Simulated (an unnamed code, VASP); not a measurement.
# Cross-check of TiNCl between VASP and the unnamed code, part 2 of 2

One calculation is typed for both programs; each brings its own data sets. How far apart do they land? The cell is taken from a series of runs on this material, whose earlier steps may have relaxed, scaled, displaced or heated it; both programs get it as it stands.

VASP 6.6.1 and the unnamed code.

So far: The structure; the unnamed code: single point, HSE06; VASP: single point, HSE06.

## 3. VASP: single point, HSE06 (continued)

Level of this step: HSE06, no spin polarisation; plane waves and PAW (Cl, Ti_sv, N) (VASP).

Numbers of over 12 decimals in the logs are rounded to 6 here.

OUTCAR, selected parts (step 3):

```text
ion  position               nearest neighbor table
   1  0.000  0.000  0.423-   3 2.43   3 2.43
   2  0.500  0.500  0.577-   4 2.43   4 2.43
   3  0.500  0.000  0.477-   6 1.98   6 1.98   5 1.99   5 1.99   1 2.43   1 2.43
   4  0.000  0.500  0.523-   5 1.98   5 1.98   6 1.99   6 1.99   2 2.43   2 2.43
   5  0.500  0.500  0.488-   4 1.98   4 1.98   3 1.99   3 1.99
   6  0.000  0.000  0.512-   3 1.98   3 1.98   4 1.99   4 1.99

  LATTYP: Found a simple orthorhombic cell.
 ALAT       =     3.2132973075
 B/A-ratio  =     1.2144028227
 C/A-ratio  =    10.4254280865

 Subroutine GETGRP returns: Found  8 space group operations
 (whereof  4 operations were pure point group operations)

The static configuration has the point symmetry C_2v.
 The point group associated with its full space group is D_2h.

 Found      9 irreducible k-points:

   k-points           NKPTS =      9   k-points in BZ     NKDIM =     16   number of bands    NBANDS=     30

   dimension x,y,z NGX =    24 NGY =   30 NGZ =  250
   dimension x,y,z NGXF=    48 NGYF=   60 NGZF=  500

   ENCUT  =  520.0 eV  38.22 Ry    6.18 a.u.   5.97  7.26 62.29*2*pi/ulx,y,z

   NELECT =      48.0000    total number of electrons

 k-points in reciprocal lattice and weights: Automatic mesh
   0.00000000  0.00000000  0.00000000       0.062
   0.25000000  0.00000000  0.00000000       0.125
   0.50000000  0.00000000  0.00000000       0.062
   0.00000000  0.25000000  0.00000000       0.125
   0.25000000  0.25000000  0.00000000       0.250
   0.50000000  0.25000000  0.00000000       0.125
   0.00000000  0.50000000  0.00000000       0.062
   0.25000000  0.50000000  0.00000000       0.125
   0.50000000  0.50000000  0.00000000       0.062

  exchange ACFDT corr.  =         0.00000000  see jH, gK, PRB 81, 115126

 dipolmoment           0.000000      0.000000      0.000000 electrons x Angstroem

 average (electrostatic) potential at core
       1 -95.1876       2 -95.1876       3 -80.4894       4 -80.4894       5 -66.7937
       6 -66.7937

 E-fermi :  -4.3944

 k-point     1 :       0.0000    0.0000    0.0000
  band No.  band energies     occupation
    ...
     20      -7.3283      2.00000
     21      -7.0719      2.00000
     22      -6.6251      2.00000
     23      -5.6086      2.00000
     24      -4.5774      2.00000
     25      -2.9826      0.00000
     26      -1.6744      0.00000
     27      -1.2483      0.00000
     28      -1.1366      0.00000
     29      -0.8644      0.00000
    ...

 k-point     2 :       0.2500    0.0000    0.0000
  band No.  band energies     occupation
    ...
     20      -7.3214      2.00000
     21      -7.0405      2.00000
     22      -6.4200      2.00000
     23      -6.3989      2.00000
     24      -6.1831      2.00000
     25      -1.8725      0.00000
     26      -1.2622      0.00000
     27      -1.2295      0.00000
     28      -1.1961      0.00000
     29      -0.8785      0.00000
    ...

 k-point     3 :       0.5000    0.0000    0.0000
  band No.  band energies     occupation
    ...
     20      -8.0739      2.00000
     21      -6.5928      2.00000
     22      -6.5928      2.00000
     23      -6.0658      2.00000
     24      -6.0658      2.00000
     25      -1.3896      0.00000
     26      -1.3896      0.00000
     27      -1.2876      0.00000
     28      -1.2876      0.00000
     29      -0.9741      0.00000
    ...

  Total        1.9664374      1.4382598      0.8096715      0.0000000      0.0000000      0.0000000
  in kB        7.5003462      5.4857818      3.0882329      0.0000000      0.0000000      0.0000000
  external PRESSURE =       5.3581203 kB  Pullay stress =       0.0000000 kB

  energy-cutoff  :      520.00
  volume of cell :      420.06
      direct lattice vectors                 reciprocal lattice vectors
     3.213297307  0.000000000  0.000000000     0.311206809  0.000000000  0.000000000
     0.000000000  3.902237320  0.000000000     0.000000000  0.256263245  0.000000000
     0.000000000  0.000000000 33.500000000     0.000000000  0.000000000  0.029850746

 POSITION                                       TOTAL-FORCE (eV/Angst)
 -----------------------------------------------------------------------------------
      0.00000      0.00000     14.16519         0.000000      0.000000     -0.169466
      1.60665      1.95112     19.33481         0.000000      0.000000      0.169466
      1.60665      0.00000     15.98483         0.000000      0.000000     -0.054829
      0.00000      1.95112     17.51517         0.000000      0.000000      0.054829
      1.60665      1.95112     16.36107         0.000000      0.000000      0.058608
      0.00000      0.00000     17.13893         0.000000      0.000000     -0.058608
 -----------------------------------------------------------------------------------
    total drift:                               -0.000000     -0.000000      0.000000

  FREE ENERGIE OF THE ION-ELECTRON SYSTEM (eV)
  ---------------------------------------------------
  free  energy   TOTEN  =       -55.0152865472 eV

  energy  without entropy=      -55.0152865472  energy(sigma->0) =      -55.01528655

 vacuum level on the upper side and lower side of the slab         2.428         2.428

 total charge
# of ion       s       p       d       tot
------------------------------------------
    1        1.597   3.565   0.000   5.162
    2        1.597   3.565   0.000   5.162
    3        2.220   6.287   1.760  10.267
    4        2.220   6.287   1.760  10.267
    5        1.275   2.533   0.000   3.808
    6        1.275   2.533   0.000   3.808
--------------------------------------------------
tot         10.183  24.769   3.520  38.473

[... 3 further parts left out ...]
```

This run has no spin polarisation, so a moment on Ti, if there is one, isn't seen. The k-mesh is coarse for exact exchange; levels may shift by about 0.1 eV on a finer one.

## 4. Comparison

Known differences besides the potentials themselves: exact exchange at q = 0 is treated differently, which shows on coarse meshes; VASP keeps PBE cores, the unnamed code makes them for the functional; fixed occupations in the unnamed code, narrow Gaussian smearing in VASP; the unnamed code cuts the interaction across the vacuum, VASP repeats the sheet with a dipole correction (LDIPOL); the cutoff is 420 eV in the unnamed code and 520 eV in VASP; VASP takes a coarser grid for exact exchange (PRECFOCK = Fast). Total energies have different zeros and are not compared.

The two programs side by side:

| quantity | unnamed code | VASP | difference |
| --- | --- | --- | --- |
| gap on the k mesh (eV) | 1.608 | 1.595 | +0.013 |

A gap on the mesh is an upper bound, since the band edges may lie between its points. Where the cell holds vacuum, a pressure given here is an average over it and none of the material.

## 5. Summary of results

| Property | Result |
| --- | --- |
| difference in gap on the k mesh (single point, HSE06) | 0.013 eV |

**Reading.** The difference in gap on the k mesh is 0.013 eV (single point, HSE06), within the 0.08 eV picked in this series as the mark of a large difference. Such differences can come from data sets, numerical settings and the points named under the comparisons, not from the functional's error against experiment.

Measured cost of the runs behind these results (HSE06, TiNCl, 6 atoms, k-mesh 4×4×1), on shared hosts:

| program | run | cutoff | hardware | wall time |
| --- | --- | --- | --- | --- |
| VASP | SCF | 520 eV | 8 MPI ranks of AMD EPYC 7R43 (Zen 3) | not given |
| unnamed code | SCF and bands | 420 eV | 4 threads of Arm Neoverse N1 | 2.8 min |

[Lines on the potential files, build, host, timing and source positions are cut from VASP's logs without a mark.]

[Logs are printed without paths, hosts, clocks, repeated set-up lines and the standing remarks that a program may print on its own settings, such as how far it seeks lower states.]

[Hosts, paths, dates, database ids (printed as entryN), source tags and the programs' standing remarks are cut or masked in the printed files.]

[VASP runs that did not converge can be left out without a line of their own.]
